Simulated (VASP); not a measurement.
# NaMoO2 (R-3m) in VASP: single point with LDA+U

Aim: the single point of NaMoO2 with LDA+U.

Program: VASP 6.6.1. These are calculated values, not measurements. Logs are shortened: lines on timing, memory, paths and dates and some standing lists are left out, and cuts for length are marked.

## Step 1: The cell of the first run

It takes space group R-3m (No. 166, trigonal). The conventional cell has a = 3.234 Å, b = 3.234 Å, c = 15.658 Å, α = 90.00°, β = 90.00°, γ = 120.00°. Na (site symmetry -3m) has 6 O at 2.42 Å within 3.2 Å. Mo (site symmetry -3m) has 6 O at 2.15 Å within 2.8 Å. Within 2.8 Å of O (site symmetry 3m) lie 3 Mo at 2.15 Å and 3 Na at 2.42 Å.

## Step 2: Single point, LDA+U, collinear spin, ferromagnetic start

The input, INCAR:

```
  PREC = Accurate
  ENCUT = 520
  EDIFF = 1E-7
  ISMEAR = -1
  SIGMA = 0.02
  LREAL = F
  LASPH = T
  NELM = 150
  ALGO = Normal
  ISIF = 2
  LWAVE = F
  LCHARG = F
  ISPIN = 2
  MAGMOM = 0 3.343 0 0
  LORBIT = 11
  NUPDOWN = 3.343
  LMAXMIX = 4
  LDAU = T
  LDAUTYPE = 2
  LDAUL = -1 2 -1
  LDAUU = 0 2 0
  LDAUJ = 0 0 0
  LDAUPRINT = 1
  NBANDS = 28
```

The input, KPOINTS:

```
Automatic mesh
0
Gamma
  6 6 6
```

The input, POSCAR:

```
NaMoO2
1.0
    1.6167753980      0.9334457113      5.2193168099
   -1.6167753980      0.9334457113      5.2193168099
    0.0000000000     -1.8668914225      5.2193168099
Na Mo O
1 1 2
Direct
    0.5000000000      0.5000000000      0.5000000000
    0.0000000000      0.0000000000      0.0000000000
    0.2651039500      0.2651039500      0.2651039500
    0.7348960500      0.7348960500      0.7348960500
```

Potentials or basis: VASP PAW LDA potentials, release 64 (Na_pv, Mo_sv, O).

On the command line:

```sh
> cat potpaw_LDA.64/Na_pv/POTCAR potpaw_LDA.64/Mo_sv/POTCAR potpaw_LDA.64/O/POTCAR > POTCAR
> mpirun -np 1 vasp_std > vasp.out
```

OUTCAR:

```text
PREC = Accurate
   ENCUT = 520
   EDIFF = 1E-7
   ISMEAR = -1
   LREAL = F
   LASPH = T
   NELM = 150
   ISIF = 2
   ISPIN = 2
   LORBIT = 11
   NUPDOWN = 3.343

 ion  position               nearest neighbor table
   1  0.500  0.500  0.500-
   2  0.000  0.000  0.000-   4 2.15   4 2.15   3 2.15   3 2.15   4 2.15   3 2.15
   3  0.265  0.265  0.265-   2 2.15   2 2.15   2 2.15
   4  0.735  0.735  0.735-   2 2.15   2 2.15   2 2.15

  LATTYP: Found a trigonal (rhomboedric) cell.
 ALAT       =     5.5431535741
 COS(alpha) =     0.8298564234

  Lattice vectors:

 A1 = (   1.6167753980,   0.9334457113,   5.2193168099)
 A2 = (  -1.6167753980,   0.9334457113,   5.2193168099)
 A3 = (   0.0000000000,  -1.8668914225,   5.2193168099)

Analysis of symmetry for initial positions (statically):
=====================================================================
 Subroutine PRICEL returns:
 Original cell was already a primitive cell.

 Routine SETGRP: Setting up the symmetry group for a
 trigonal (rhombohedral) supercell.

 Subroutine GETGRP returns: Found 12 space group operations
 (whereof 12 operations were pure point group operations)
 out of a pool of 12 trial point group operations.

The static configuration has the point symmetry D_3d.

Analysis of symmetry for dynamics (positions and initial velocities):
=====================================================================
 Subroutine PRICEL returns:
 Original cell was already a primitive cell.

 Routine SETGRP: Setting up the symmetry group for a
 trigonal (rhombohedral) supercell.

 Subroutine GETGRP returns: Found 12 space group operations
 (whereof 12 operations were pure point group operations)
 out of a pool of 12 trial point group operations.

The dynamic configuration has the point symmetry D_3d.

Analysis of structural, dynamic, and magnetic symmetry:
=====================================================================
 Subroutine PRICEL returns:
 Original cell was already a primitive cell.

 Routine SETGRP: Setting up the symmetry group for a
 trigonal (rhombohedral) supercell.

 Subroutine GETGRP returns: Found 12 space group operations
 (whereof 12 operations were pure point group operations)
 out of a pool of 12 trial point group operations.

The overall configuration has the point symmetry D_3d.

 Subroutine INISYM returns: Found 12 space group operations
 (whereof 12 operations are pure point group operations),
 and found     1 'primitive' translations

----------------------------------------------------------------------------------------

                                     Primitive cell

  volume of cell :      47.2611

  direct lattice vectors                    reciprocal lattice vectors
     1.616775398  0.933445711  5.219316810     0.309257551  0.178549930  0.063865319
    -1.616775398  0.933445711  5.219316810    -0.309257551  0.178549930  0.063865319
     0.000000000 -1.866891422  5.219316810     0.000000000 -0.357099861  0.063865319

  length of vectors
     5.543153574  5.543153574  5.543153574     0.362765888  0.362765888  0.362765888

  position of ions in fractional coordinates (direct lattice)
     0.500000000  0.500000000  0.500000000
     0.000000000  0.000000000  0.000000000
     0.265103950  0.265103950  0.265103950
     0.734896050  0.734896050  0.734896050
[... 74 lines left out ...]
   LNONCOLLINEAR =      F non collinear calculations
   LSORBIT =      F    spin-orbit coupling
   LASPH  =      T    aspherical Exc in radial PAW
   ENCUT  =  520.0 eV  38.22 Ry    6.18 a.u.  10.31 10.31 10.31*2*pi/ulx,y,z
   NELM   =    150;   NELMIN=  2; NELMDL= -5     # of ELM steps
   EDIFF  = 0.1E-06   stopping-criterion for ELM
   LREAL  =      F    real-space projection
   EDIFFG = 0.1E-05   stopping-criterion for IOM
   NSW    =      0    number of steps for IOM
   IBRION =     -1    ionic relax: 0-MD 1-quasi-New 2-CG
   NFREE  =      0    steps in history (QN), initial steepest desc. (CG)
   ISIF   =      2    stress and relaxation
   ISYM   =      2    0-nonsym 1-usesym 2-fastsym
   POTIM  = 0.5000    time-step for ionic-motion
   TEBEG  =    0.0;   TEEND  =   0.0 temperature during run
   PSTRESS=    0.0 pullay stress
   NELECT =      33.0000    total number of electrons
   NUPDOWN=       3.3430    fix difference up-down
   EMIN   =  10.00;   EMAX   =-10.00  energy-range for DOS
   EFERMI =   0.00;   METHOD = LEGACY
   ISMEAR =    -1;   SIGMA  =   0.02  broadening in eV -4-tet -1-fermi 0-gaus
   EFERMI_NEDOS =   21; number of points for ismear=-14 and -15
   IALGO  =     38    algorithm
   IMIX   =      4    mixing-type and parameters
     AMIX     =   0.40;   BMIX     =  1.00
     AMIX_MAG =   1.60;   BMIX_MAG =  1.00
  volume/ion in A,a.u.               =      11.82        79.73
  Fermi-wavevector in a.u.,A,eV,Ry     =   1.452373  2.744588 28.699969  2.109388
  Thomas-Fermi vector in A             =   2.569763
   LORBIT       =     11    0 simple, 1 ext, 2 COOP (PROOUT), +10 PAW based schemes
 LDA+U is selected, type is set to LDAUTYPE =  2
   angular momentum for each species LDAUL =    -1    2   -1
   U (eV)           for each species LDAUU =   0.0  2.0  0.0
   J (eV)           for each species LDAUJ =   0.0  0.0  0.0
   GGA     = CA    functional components
   LHFCALC =     F    Hartree Fock is set to
   AEXX    =    0.0000 exact exchange contribution
   IVDW    =     0    specifies the selected vdW correction
   LEPSILON=     F    determine dielectric tensor
   LRPA    =     F    only Hartree local field effects (RPA)
 spin polarized calculation
  energy-cutoff  :      520.00
  volume of cell :       47.26
 maximum number of plane-waves:      1286
 NGX is ok and might be reduce to    42
   NGX = 21   NGY = 21   NGZ = 21

atom =   2  type =  2  l = 2

 onsite density matrix

spin component  1

  0.6433  0.0000 -0.0000 -0.2765  0.0000
  0.0000  0.5314  0.0000  0.0000 -0.2765
 -0.0000  0.0000  0.8513  0.0000  0.0000
 -0.2765  0.0000  0.0000  0.5314 -0.0000
  0.0000 -0.2765  0.0000 -0.0000  0.6433

spin component  2

  0.1411 -0.0000 -0.0000  0.0737  0.0000
 -0.0000  0.1541  0.0000  0.0000  0.0737
 -0.0000  0.0000  0.0706 -0.0000  0.0000
  0.0737  0.0000 -0.0000  0.1541  0.0000
  0.0000  0.0737  0.0000  0.0000  0.1411

 occupancies and eigenvectors

  o =  0.0706  v =  0.0000  0.0000  0.0000  0.0000  0.0000  0.0000  0.0000  1.0000 -0.0000 -0.0000      0.0000  0.0000  0.0000  0.0000  0.0000  0.0000  0.0000  0.0000  0.0000  0.0000
  o =  0.0736  v =  0.0000  0.0000  0.0000  0.0000  0.0000 -0.7375 -0.0000 -0.0000  0.6754  0.0000      0.0000  0.0000  0.0000  0.0000  0.0000  0.0000  0.0000  0.0000  0.0000  0.0000
  o =  0.0736  v =  0.0000  0.0000  0.0000  0.0000  0.0000  0.0000 -0.6754  0.0000 -0.0000  0.7375      0.0000  0.0000  0.0000  0.0000  0.0000  0.0000  0.0000  0.0000  0.0000  0.0000
  o =  0.2217  v =  0.0000  0.0000  0.0000  0.0000  0.0000  0.6754 -0.0000 -0.0000  0.7375  0.0000      0.0000  0.0000  0.0000  0.0000  0.0000  0.0000  0.0000  0.0000  0.0000  0.0000
  o =  0.2217  v =  0.0000  0.0000  0.0000  0.0000  0.0000  0.0000 -0.7375 -0.0000 -0.0000 -0.6754      0.0000  0.0000  0.0000  0.0000  0.0000  0.0000  0.0000  0.0000  0.0000  0.0000
  o =  0.3053  v = -0.6331  0.0000 -0.0000 -0.7741  0.0000  0.0000  0.0000  0.0000  0.0000  0.0000      0.0000  0.0000  0.0000  0.0000  0.0000  0.0000  0.0000  0.0000  0.0000  0.0000
  o =  0.3053  v =  0.0000 -0.7741  0.0000 -0.0000 -0.6331  0.0000  0.0000  0.0000  0.0000  0.0000      0.0000  0.0000  0.0000  0.0000  0.0000  0.0000  0.0000  0.0000  0.0000  0.0000
  o =  0.8513  v =  0.0000  0.0000  1.0000 -0.0000 -0.0000  0.0000  0.0000  0.0000  0.0000  0.0000      0.0000  0.0000  0.0000  0.0000  0.0000  0.0000  0.0000  0.0000  0.0000  0.0000
  o =  0.8694  v = -0.7741  0.0000  0.0000  0.6331 -0.0000  0.0000  0.0000  0.0000  0.0000  0.0000      0.0000  0.0000  0.0000  0.0000  0.0000  0.0000  0.0000  0.0000  0.0000  0.0000
  o =  0.8694  v =  0.0000  0.6331 -0.0000 -0.0000 -0.7741  0.0000  0.0000  0.0000  0.0000  0.0000      0.0000  0.0000  0.0000  0.0000  0.0000  0.0000  0.0000  0.0000  0.0000  0.0000

 number of electron      32.9999998 magnetization       3.3430000

 Free energy of the ion-electron system (eV)
  ---------------------------------------------------
  ext. energy  EPLUGINS =         0.00000000
  ---------------------------------------------------
  free energy    TOTEN  =       -28.29018259 eV

  energy without entropy =      -28.28691320  energy(sigma->0) =      -28.28854789

 E-fermi :   3.1345     XC(G=0): -11.6168

 val. band max:        8.8281192110   @ k =  -0.3333   0.5000   0.3333
 cond. band min:       3.1471492238   @ k =   0.1667   0.1667   0.1667
 fundamental gap:     -5.6809699872
 Fermi energy:         8.8476155696

 spin component 1

 k-point     1 :       0.0000    0.0000    0.0000
  band No.  band energies     occupation
      1     -55.0296      1.00000
      2     -29.4334      1.00000
      3     -29.2427      1.00000
      4     -29.2427      1.00000
      5     -17.2221      1.00000
      6     -17.0962      1.00000
[... 1481 lines left out ...]
     27      21.6054      0.00000
     28      21.8948      0.00000

 [... further k-points ...]
[... 5 lines left out ...]
  --------------------------------------------------------------------------------------
  -------------------------------------------------------------------------------------
  Total       -0.1941319     -0.1941319     -0.1896660     -0.0000000     -0.0000000      0.0000000
  in kB       -6.5811811     -6.5811811     -6.4297851     -0.0000000     -0.0000000      0.0000000
  external PRESSURE =      -6.5307157 kB  Pullay stress =       0.0000000 kB

 VOLUME and BASIS-vectors are now :
 -----------------------------------------------------------------------------
  energy-cutoff  :      520.00
  volume of cell :       47.26
      direct lattice vectors                 reciprocal lattice vectors
     1.616775398  0.933445711  5.219316810     0.309257551  0.178549930  0.063865319
    -1.616775398  0.933445711  5.219316810    -0.309257551  0.178549930  0.063865319
     0.000000000 -1.866891422  5.219316810     0.000000000 -0.357099861  0.063865319

 POSITION                                       TOTAL-FORCE (eV/Angst)
 -----------------------------------------------------------------------------------
      0.00000      0.00000      7.82898         0.000000      0.000000      0.000000
      0.00000      0.00000      0.00000        -0.000000      0.000000     -0.000000
      0.00000      0.00000      4.15098        -0.000000      0.000000      0.159032
      0.00000      0.00000     11.50697        -0.000000     -0.000000     -0.159032
 -----------------------------------------------------------------------------------
    total drift:                               -0.000000     -0.000000     -0.000000

  FREE ENERGIE OF THE ION-ELECTRON SYSTEM (eV)
  ---------------------------------------------------
  free  energy   TOTEN  =       -28.2901825886 eV

  energy  without entropy=      -28.2869131981  energy(sigma->0) =      -28.28854789

 total charge

# of ion       s       p       d       tot
------------------------------------------
    1        0.072   5.997   0.000   6.069
    2        2.252   6.164   3.816  12.232
    3        1.548   3.430   0.000   4.978
    4        1.548   3.430   0.000   4.978
--------------------------------------------------
tot          5.421  19.021   3.816  28.258

 magnetization (x)

# of ion       s       p       d       tot
------------------------------------------
    1        0.014   0.000   0.000   0.014
    2        0.036   0.019   2.524   2.579
    3        0.009   0.165   0.000   0.174
    4        0.009   0.165   0.000   0.174
--------------------------------------------------
tot          0.068   0.350   2.524   2.942
```

Run time: 3.2 min. Hardware: 1 thread of AMD EPYC 7R43 (Zen 3), shared host; peak memory 0.22 GiB.

What came out:

| Quantity | Value |
| --- | --- |
| Free energy | -28.2902 eV |
| Pressure | -0.7 GPa |
| Largest force | 0.159 eV/Å |
| Net moment | 3.34 μB per cell |
| Site moments | Na +0.01; Mo +2.58; O +0.17 μB |
| Valence electrons inside the program's atomic spheres | Na 6.07; Mo 12.23; O 4.98 |

Forces on the atoms (eV/Å):
```
Na   0.000  0.000  0.000
Mo   0.000  0.000  0.000
O    0.000  0.000  0.159
O    0.000  0.000 -0.159
```

Eigenvalues of the final occupation matrices:
```
    site  spin  trace               eigenvalues
site 2 d     1   3.20  0.31 0.31 0.85 0.87 0.87
site 2 d     2   0.66  0.07 0.07 0.07 0.22 0.22
```

Caveat: the k points lie up to 0.38 Å⁻¹ apart; the total moment is fixed, so each spin has its own Fermi level. The state reached can hang on the start; a lower one may exist.
